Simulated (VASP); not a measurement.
# ReTc (P-6m2) in VASP: further runs

ReTc is run at these levels: PBEsol; tasks: single point.

All numbers are computed with VASP 6.6.1; they aren't measurements. Logs are shortened: lines on timing, memory, paths and dates and some standing lists are left out, and cuts for length are marked.

## 1. The cell of the first run

The structure is hexagonal, space group P-6m2 (No. 187). The conventional cell has a = 2.674 Å, b = 2.674 Å, c = 4.319 Å, α = 90.00°, β = 90.00°, γ = 120.00°. Tc (site symmetry -6m2) has 6 Re at 2.65 Å and 6 Tc at 2.67 Å within 3.5 Å. Re (site symmetry -6m2) has 6 Tc at 2.65 Å and 6 Re at 2.67 Å within 3.5 Å.

## 2. Single point, PBEsol

Contents of INCAR:

```
SYSTEM = ReTc
PREC = Accurate
ENCUT = 520
EDIFF = 1E-6
ISMEAR = 1
SIGMA = 0.1
LREAL = .FALSE.
LASPH = .TRUE.
NELM = 80
ALGO = Normal
ISIF = 2
LWAVE = .FALSE.
LCHARG = .FALSE.
GGA = PS
NBANDS = 17
```

Contents of KPOINTS:

```
Automatic mesh
0
G
  12 12 7
  0 0 0
```

Contents of POSCAR:

```
ReTc
1.0
    2.6739374873      0.0000000000      0.0000000000
   -1.3369692300      2.3156980094      0.0000000000
    0.0000000000      0.0000000000      4.3185540696
Tc Re
1 1
Direct
    0.0000000000      0.0000000000      0.0000000000
    0.3333333333      0.6666666667      0.5000000000
```

Potentials or basis: VASP PAW PBE potentials, release 64 (Tc_pv, Re).

Command:

```
> cat potpaw_PBE.64/Tc_pv/POTCAR potpaw_PBE.64/Re/POTCAR > POTCAR
> mpirun -np 1 vasp_std > vasp.out
```

OUTCAR:

```text
SYSTEM = ReTc
   PREC = Accurate
   ENCUT = 520
   EDIFF = 1E-6
   ISMEAR = 1
   LREAL = .FALSE.
   LASPH = .TRUE.
   NELM = 80
   ISIF = 2
   GGA = PS

 ion  position               nearest neighbor table
   1  0.000  0.000  0.000-   2 2.65   2 2.65   2 2.65   2 2.65   2 2.65   2 2.65
   2  0.333  0.667  0.500-   1 2.65   1 2.65   1 2.65   1 2.65   1 2.65   1 2.65

  LATTYP: Found a hexagonal cell.
 ALAT       =     2.6739374873
 C/A-ratio  =     1.6150542375

  Lattice vectors:

 A1 = (   2.6739374873,   0.0000000000,   0.0000000000)
 A2 = (  -1.3369692300,   2.3156980094,   0.0000000000)
 A3 = (   0.0000000000,   0.0000000000,   4.3185540696)

Analysis of symmetry for initial positions (statically):
=====================================================================
 Subroutine PRICEL returns:
 Original cell was already a primitive cell.

 Routine SETGRP: Setting up the symmetry group for a
 hexagonal supercell.

 Subroutine GETGRP returns: Found 12 space group operations
 (whereof 12 operations were pure point group operations)
 out of a pool of 24 trial point group operations.

The static configuration has the point symmetry D_3h.

Analysis of symmetry for dynamics (positions and initial velocities):
=====================================================================
 Subroutine PRICEL returns:
 Original cell was already a primitive cell.

 Routine SETGRP: Setting up the symmetry group for a
 hexagonal supercell.

 Subroutine GETGRP returns: Found 12 space group operations
 (whereof 12 operations were pure point group operations)
 out of a pool of 24 trial point group operations.

The dynamic configuration has the point symmetry D_3h.

 Subroutine INISYM returns: Found 12 space group operations
 (whereof 12 operations are pure point group operations),
 and found     1 'primitive' translations

----------------------------------------------------------------------------------------

                                     Primitive cell

  volume of cell :      26.7406

  direct lattice vectors                    reciprocal lattice vectors
     2.673937487  0.000000000  0.000000000     0.373980321  0.215917697  0.000000000
    -1.336969230  2.315698009  0.000000000     0.000000000  0.431835238  0.000000000
     0.000000000  0.000000000  4.318554070     0.000000000  0.000000000  0.231558986

  length of vectors
     2.673937487  2.673937919  4.318554070     0.431835307  0.431835238  0.231558986

  position of ions in fractional coordinates (direct lattice)
     0.000000000  0.000000000  0.000000000
     0.333333333  0.666666667  0.500000000

  ion indices of the primitive-cell ions
   primitive index   ion index
                 1           1
                 2           2

----------------------------------------------------------------------------------------

 KPOINTS: Automatic mesh

Automatic generation of k-mesh.
 Grid dimensions read from file:
 generate k-points for:   12   12    7

 Generating k-lattice:

  Cartesian coordinates                     Fractional coordinates (reciprocal lattice)
     0.031165027  0.017993141  0.000000000     0.083333333 -0.000000000  0.000000000
     0.000000000  0.035986270  0.000000000     0.000000000  0.083333333  0.000000000
     0.000000000  0.000000000  0.033079855     0.000000000  0.000000000  0.142857143

  Length of vectors
     0.035986276  0.035986270  0.033079855

  Shift w.r.t. Gamma in fractional coordinates (k-lattice)
     0.000000000  0.000000000  0.000000000

 Subroutine IBZKPT returns following result:
 ===========================================

 Found     76 irreducible k-points:

 Following reciprocal coordinates:
            Coordinates               Weight
  0.000000  0.000000  0.000000      1.000000
  0.083333  0.000000  0.000000      6.000000
  0.166667  0.000000  0.000000      6.000000
  0.250000  0.000000  0.000000      6.000000
  0.333333  0.000000  0.000000      6.000000
  0.416667  0.000000  0.000000      6.000000
[... 16 lines left out ...]
  0.250000  0.000000  0.142857     12.000000
  0.333333  0.000000  0.142857     12.000000
 [... further k-points ...]
   k-points           NKPTS =     76   k-points in BZ     NKDIM =     76   number of bands    NBANDS=     17
   number of dos      NEDOS =    301   number of ions     NIONS =      2
   total plane-waves  NPLWV =  12800
   dimension x,y,z NGX =    20 NGY =   20 NGZ =   32
   dimension x,y,z NGXF=    40 NGYF=   40 NGZF=   64
   ions per type =               1   1
   NGX,Y,Z   is equivalent  to a cutoff of  12.43, 12.43, 12.32 a.u.
   NGXF,Y,Z  is equivalent  to a cutoff of  24.87, 24.87, 24.64 a.u.
 SYSTEM =  ReTc
   PREC   = accura    normal or accurate (medium, high low for compatibility)
   ISTART =      0    job   : 0-new  1-cont  2-samecut
   ICHARG =      2    charge: 1-file 2-atom 10-const
   ISPIN  =      1    spin polarized calculation?
   LNONCOLLINEAR =      F non collinear calculations
   LSORBIT =      F    spin-orbit coupling
   LASPH  =      T    aspherical Exc in radial PAW
   ENCUT  =  520.0 eV  38.22 Ry    6.18 a.u.   4.97  4.97  8.03*2*pi/ulx,y,z
   NELM   =     80;   NELMIN=  2; NELMDL= -5     # of ELM steps
   EDIFF  = 0.1E-05   stopping-criterion for ELM
   LREAL  =      F    real-space projection
   EDIFFG = 0.1E-04   stopping-criterion for IOM
   NSW    =      0    number of steps for IOM
   IBRION =     -1    ionic relax: 0-MD 1-quasi-New 2-CG
   NFREE  =      0    steps in history (QN), initial steepest desc. (CG)
   ISIF   =      2    stress and relaxation
   ISYM   =      2    0-nonsym 1-usesym 2-fastsym
   POTIM  = 0.5000    time-step for ionic-motion
   TEBEG  =    0.0;   TEEND  =   0.0 temperature during run
   PSTRESS=    0.0 pullay stress
   NELECT =      20.0000    total number of electrons
   NUPDOWN=      -1.0000    fix difference up-down
   EMIN   =  10.00;   EMAX   =-10.00  energy-range for DOS
   EFERMI =   0.00;   METHOD = LEGACY
   ISMEAR =     1;   SIGMA  =   0.10  broadening in eV -4-tet -1-fermi 0-gaus
   EFERMI_NEDOS =   21; number of points for ismear=-14 and -15
   IALGO  =     38    algorithm
   IMIX   =      4    mixing-type and parameters
     AMIX     =   0.40;   BMIX     =  1.00
     AMIX_MAG =   1.60;   BMIX_MAG =  1.00
  volume/ion in A,a.u.               =      13.37        90.23
[... 26 lines left out ...]

 E-fermi :  11.3271     XC(G=0): -14.3509

 val. band max:       11.3167473892   @ k =   0.1667   0.0833   0.2857
 cond. band min:      11.3397274985   @ k =   0.0000   0.0000   0.0000
 fundamental gap:      0.0229801092
 Fermi energy:        11.3271306651

 k-point     1 :       0.0000    0.0000    0.0000
  band No.  band energies     occupation
      1     -27.4153      2.00000
      2     -26.7274      2.00000
      3     -26.7274      2.00000
      4       1.9510      2.00000
      5       4.9298      2.00000
      6       9.5305      2.00000
[... 9 lines left out ...]
     16      22.9653      0.00000
     17      25.6810      0.00000

 k-point     2 :       0.0833    0.0000    0.0000
  band No.  band energies     occupation
      1     -27.4055      2.00000
      2     -26.8122      2.00000
      3     -26.7464      2.00000
      4       2.2636      2.00000
      5       5.1821      2.00000
      6       8.9317      2.00000
[... 9 lines left out ...]
     16      22.9577      0.00000
     17      26.3367      0.00000

 k-point     3 :       0.1667    0.0000    0.0000
  band No.  band energies     occupation
      1     -27.3789      2.00000
      2     -27.0400      2.00000
      3     -26.7979      2.00000
      4       3.1182      2.00000
      5       5.7763      2.00000
      6       8.2849      2.00000
[... 9 lines left out ...]
     16      22.7962      0.00000
     17      27.8892      0.00000

 k-point     4 :       0.2500    0.0000    0.0000
  band No.  band energies     occupation
      1     -27.3428      2.00000
      2     -27.3421      2.00000
      3     -26.8677      2.00000
      4       4.2181      2.00000
      5       6.0608      2.00000
      6       7.8165      2.00000
[... 9 lines left out ...]
     16      22.4130      0.00000
     17      27.4982      0.00000

 k-point     5 :       0.3333    0.0000    0.0000
  band No.  band energies     occupation
      1     -27.6365      2.00000
      2     -27.3052      2.00000
      3     -26.9366      2.00000
      4       4.9318      2.00000
      5       5.8469      2.00000
      6       6.6784      2.00000
[... 9 lines left out ...]
     16      22.5693      0.00000
     17      24.8104      0.00000

 k-point     6 :       0.4167    0.0000    0.0000
  band No.  band energies     occupation
      1     -27.8462      2.00000
      2     -27.2779      2.00000
      3     -26.9866      2.00000
      4       4.8936      2.00000
      5       5.7990      2.00000
      6       5.9674      2.00000
[... 9 lines left out ...]
     16      22.7874      0.00000
     17      24.0575      0.00000

 k-point     7 :       0.5000    0.0000    0.0000
  band No.  band energies     occupation
      1     -27.9220      2.00000
      2     -27.2678      2.00000
      3     -27.0048      2.00000
      4       4.7943      2.00000
      5       5.7258      2.00000
      6       5.7867      2.00000
[... 9 lines left out ...]
     16      23.0169      0.00000
     17      24.6305      0.00000

 k-point     8 :       0.0833    0.0833    0.0000
  band No.  band energies     occupation
      1     -27.3873      2.00000
      2     -26.9640      2.00000
      3     -26.7861      2.00000
      4       2.8527      2.00000
      5       5.6272      2.00000
      6       8.3898      2.00000
[... 9 lines left out ...]
     16      22.8675      0.00000
     17      27.4611      0.00000
[... 203 lines left out ...]
      1     -27.5763      2.00000
      2     -27.5568      2.00000
      3     -27.2486      2.00000
      4       5.6810      2.00000
      5       7.2657      2.00000
      6       7.3834      2.00000
[... 9 lines left out ...]
     16      20.2957      0.00000
     17      27.4558      0.00000

 k-point    20 :       0.0000    0.0000    0.1429
  band No.  band energies     occupation
      1     -27.4259      2.00000
      2     -26.7276      2.00000
      3     -26.7276      2.00000
      4       2.1793      2.00000
      5       5.0177      2.00000
      6       9.3907      2.00000
[... 9 lines left out ...]
     16      23.8997      0.00000
     17      25.1849      0.00000

 k-point    21 :       0.0833    0.0000    0.1429
  band No.  band energies     occupation
      1     -27.4153      2.00000
      2     -26.8121      2.00000
      3     -26.7466      2.00000
      4       2.4864      2.00000
      5       5.2748      2.00000
      6       8.9366      2.00000
[... 9 lines left out ...]
     16      23.9068      0.00000
     17      25.8247      0.00000

 k-point    22 :       0.1667    0.0000    0.1429
  band No.  band energies     occupation
      1     -27.3863      2.00000
      2     -27.0392      2.00000
      3     -26.7983      2.00000
      4       3.3142      2.00000
      5       5.8836      2.00000
      6       8.3396      2.00000
[... 9 lines left out ...]
     16      23.7964      0.00000
     17      27.4076      0.00000

 k-point    23 :       0.2500    0.0000    0.1429
  band No.  band energies     occupation
      1     -27.3518      2.00000
      2     -27.3357      2.00000
      3     -26.8682      2.00000
      4       4.3236      2.00000
      5       6.1771      2.00000
      6       7.6736      2.00000
[... 9 lines left out ...]
     16      23.5797      0.00000
     17      27.5731      0.00000

 k-point    24 :       0.3333    0.0000    0.1429
  band No.  band energies     occupation
      1     -27.6345      2.00000
      2     -27.3060      2.00000
      3     -26.9372      2.00000
      4       4.8590      2.00000
      5       5.8486      2.00000
      6       7.0030      2.00000
[... 9 lines left out ...]
     16      23.3885      0.00000
     17      25.7197      0.00000

 [... further k-points ...]

------------------------ aborting loop because EDIFF is reached ----------------------------------------

  FORCE on cell =-STRESS in cart. coord.  units (eV):
  Direction    XX          YY          ZZ          XY          YZ          ZX
  --------------------------------------------------------------------------------------
  -------------------------------------------------------------------------------------
  Total        4.7344896      4.7344905      4.6745813     -0.0000010      0.0000000      0.0000000
  in kB      283.6692214    283.6692747    280.0797882     -0.0000596      0.0000000      0.0000000
  external PRESSURE =     282.4727614 kB  Pullay stress =       0.0000000 kB

 VOLUME and BASIS-vectors are now :
 -----------------------------------------------------------------------------
  energy-cutoff  :      520.00
  volume of cell :       26.74
      direct lattice vectors                 reciprocal lattice vectors
     2.673937487  0.000000000  0.000000000     0.373980321  0.215917697  0.000000000
    -1.336969230  2.315698009  0.000000000     0.000000000  0.431835238  0.000000000
     0.000000000  0.000000000  4.318554070     0.000000000  0.000000000  0.231558986

 POSITION                                       TOTAL-FORCE (eV/Angst)
 -----------------------------------------------------------------------------------
      0.00000      0.00000      0.00000        -0.000000      0.000000      0.000000
     -0.00000      1.54380      2.15928         0.000000     -0.000000      0.000000
 -----------------------------------------------------------------------------------
    total drift:                                0.000002      0.000001      0.000000

  FREE ENERGIE OF THE ION-ELECTRON SYSTEM (eV)
  ---------------------------------------------------
  free  energy   TOTEN  =       -24.4830552039 eV

  energy  without entropy=      -24.4835020207  energy(sigma->0) =      -24.48320414
```

Wall time 33 s (1 thread of Intel Xeon Platinum 8488C (Sapphire Rapids), shared host); peak memory 0.16 GiB.

Results:

```
Free energy            : -24.4831 eV
Pressure               : 28.2 GPa
Band gap on the k mesh : zero (bands 10 and 11 overlap by 3.79 eV)
```

Stress tensor (GPa, compression positive):
```
28.37  0.00  0.00
 0.00 28.37  0.00
 0.00  0.00 28.01
```

Levels at points of the mesh, in eV from the Fermi level:
```tsv
k point	band 6	band 7	band 8	band 9	band 10	band 11	band 12	band 13	band 14	band 15
(0.00, 0.00, 0.00)	-1.80	-1.80	-1.79	-0.92	-0.92	0.01	0.01	1.31	3.34	3.34
(0.50, 0.00, 0.00)	-5.54	-2.17	-1.40	-1.32	-0.60	3.50	4.34	4.94	6.16	8.06
```

Caveat: the cell stands under pressure; the PAW data sets were made with another functional, which shifts forces and pressure a little; spin-orbit coupling is left out, which moves the levels of the heavy elements.

## 3. Single point, PBEsol

This run uses another cell than the first one, of 13.95 Å³/atom.

Contents of INCAR:

```
PREC = Accurate
ENCUT = 520
EDIFF = 1E-7
ISMEAR = 1
SIGMA = 0.1
LREAL = F
LASPH = T
NELM = 100
ALGO = Normal
ISIF = 2
LWAVE = F
LCHARG = F
GGA = PS
NBANDS = 17
```

Contents of KPOINTS:

```
regular mesh
0
Gamma
  12 12 7
```

Contents of POSCAR:

```
ReTc
1.0
    2.7121417559      0.0000000000      0.0000000000
   -1.3560713712      2.3487838797      0.0000000000
    0.0000000000      0.0000000000      4.3802560355
Tc Re
1 1
Direct
    0.0000000000      0.0000000000      0.0000000000
    0.3333333333      0.6666666667      0.5000000000
```

Potentials or basis: VASP PAW PBE potentials, release 64 (Tc_pv, Re).

Command:

```
> cat potpaw_PBE.64/Tc_pv/POTCAR potpaw_PBE.64/Re/POTCAR > POTCAR
> mpirun -np 1 vasp_std > vasp.out
```

It took 36 s on 1 thread of Intel Xeon Platinum 8488C (Sapphire Rapids), shared host; peak memory 0.17 GiB.

Results (log left out):

```
Free energy            : -24.6179 eV
Pressure               : 9.3 GPa
Band gap on the k mesh : zero (bands 10 and 11 overlap by 3.51 eV)
```

Levels at points of the mesh, in eV from the Fermi level:
```csv
k point,band 8,band 9,band 10,band 11,band 12,band 13
"(0.00, 0.00, 0.00)",-1.66,-0.84,-0.84,0.04,0.04,1.20
"(0.50, 0.00, 0.00)",-1.33,-1.32,-0.57,3.29,4.08,4.65
```

Caveat: the cell stands under pressure; the PAW data sets were made with another functional, which shifts forces and pressure a little; spin-orbit coupling is left out, which moves the levels of the heavy elements.

## 4. Single point, PBEsol

This run uses another cell than the first one, of 15.11 Å³/atom.

Contents of INCAR:

```
SYSTEM = ReTc
PREC = Accurate ; ENCUT = 520
EDIFF = 1E-6 ; ISMEAR = 1
SIGMA = 0.1 ; LREAL = .False.
LASPH = .True. ; NELM = 80
ALGO = Normal ; ISIF = 2
LWAVE = .False. ; LCHARG = .False.
GGA = PS ; NBANDS = 17
```

Contents of KPOINTS:

```
Automatic mesh
0
Gamma
  12 12 7
  0 0 0
```

Contents of POSCAR:

```
ReTc
1.0
    2.7854781358      0.0000000000      0.0000000000
   -1.3927395745      2.4122950536      0.0000000000
    0.0000000000      0.0000000000      4.4986982665
Tc Re
1 1
Direct
    0.0000000000      0.0000000000      0.0000000000
    0.3333333333      0.6666666667      0.5000000000
```

Command:

```
> cat potpaw_PBE.64/Tc_pv/POTCAR potpaw_PBE.64/Re/POTCAR > POTCAR
> mpirun -np 1 vasp_std > vasp.out
```

It took 40 s on 1 thread of Intel Xeon Platinum 8488C (Sapphire Rapids), shared host; peak memory 0.19 GiB.

It converged, with:

- Free energy: -24.5417 eV
- Pressure: -18.1 GPa
- Band gap on the k mesh: zero (bands 10 and 11 overlap by 3.06 eV)

Stress tensor (GPa, compression positive):
```
-18.12   0.00   0.00
  0.00 -18.12   0.00
  0.00   0.00 -18.04
```

Levels at points of the mesh, in eV from the Fermi level:
| k point | band 6 | band 7 | band 8 | band 9 | band 10 | band 11 | band 12 | band 13 | band 14 | band 15 |
| --- | --- | --- | --- | --- | --- | --- | --- | --- | --- | --- |
| (0.00, 0.00, 0.00) | -1.46 | -1.45 | -1.45 | -0.73 | -0.73 | 0.06 | 0.06 | 1.01 | 2.84 | 2.84 |
| (0.50, 0.00, 0.00) | -4.71 | -1.76 | -1.30 | -1.20 | -0.52 | 2.92 | 3.61 | 4.11 | 5.18 | 6.88 |

Caveat: the cell stands under tension; the PAW data sets were made with another functional, which shifts forces and pressure a little; spin-orbit coupling is left out, which moves the levels of the heavy elements.

## 5. Single point, PBEsol

This run uses another cell than the first one, of 15.70 Å³/atom.

Contents of INCAR:

```
PREC = Accurate ; ENCUT = 520
EDIFF = 1E-6 ; ISMEAR = 1
SIGMA = 0.1 ; LREAL = F
LASPH = T ; NELM = 80
ALGO = Normal ; ISIF = 2
LWAVE = F ; LCHARG = F
GGA = PS ; NBANDS = 17
```

Contents of KPOINTS:

```
regular mesh
0
Gamma
  12 12 7
```

Contents of POSCAR:

```
ReTc
1.0
    2.8207410961      0.0000000000      0.0000000000
   -1.4103710611      2.4428336760      0.0000000000
    0.0000000000      0.0000000000      4.5556498601
Tc Re
1 1
Direct
    0.0000000000      0.0000000000      0.0000000000
    0.3333333333      0.6666666667      0.5000000000
```

Command:

```
> cat potpaw_PBE.64/Tc_pv/POTCAR potpaw_PBE.64/Re/POTCAR > POTCAR
> mpirun -np 1 vasp_std > vasp.out
```

Wall time 35 s (1 thread of Intel Xeon Platinum 8488C (Sapphire Rapids), shared host); peak memory 0.18 GiB.

It converged, with:

```yaml
Free_energy: -24.3749 eV
Pressure: -27.8 GPa
Band_gap_on_the_k_mesh: zero (bands 10 and 11 overlap by 2.88 eV)
```

Levels at points of the mesh, in eV from the Fermi level:
| k point | band 7 | band 8 | band 9 | band 10 | band 11 | band 12 | band 13 | band 14 |
| --- | --- | --- | --- | --- | --- | --- | --- | --- |
| (0.00, 0.00, 0.00) | -1.36 | -1.36 | -0.69 | -0.69 | 0.06 | 0.06 | 0.94 | 2.69 |
| (0.50, 0.00, 0.00) | -1.66 | -1.29 | -1.15 | -0.50 | 2.75 | 3.40 | 3.88 | 4.91 |

Caveat: the cell stands under tension; the PAW data sets were made with another functional, which shifts forces and pressure a little; spin-orbit coupling is left out, which moves the levels of the heavy elements.

## 6. Summary

```tsv
cell	gap on the mesh (eV)	pressure (GPa)
a = 2.674, b = 2.674, c = 4.319 Å, angles 90.0, 90.0, 120.0°, 2 atoms	none	28.2
a = 2.712, b = 2.712, c = 4.380 Å, angles 90.0, 90.0, 120.0°, 2 atoms	none	9.3
a = 2.785, b = 2.785, c = 4.499 Å, angles 90.0, 90.0, 120.0°, 2 atoms	none	-18.1
a = 2.821, b = 2.821, c = 4.556 Å, angles 90.0, 90.0, 120.0°, 2 atoms	none	-27.8
```

Alike in all rows: task single point; level PBEsol; potentials or basis VASP PAW PBE potentials, release 64 (Tc_pv, Re); no spin polarisation; k mesh 12 × 12 × 7; cutoff (eV) 520; smearing methfessel-paxton 0.1 eV.

Caveats: the PAW data sets were made with another functional, which shifts forces and pressure a little; spin-orbit coupling is left out, which moves the levels of the heavy elements; the cell stands under pressure (at least some runs); the cell stands under tension (at least some runs).

Absolute energies hang on the potentials; compare differences alone.
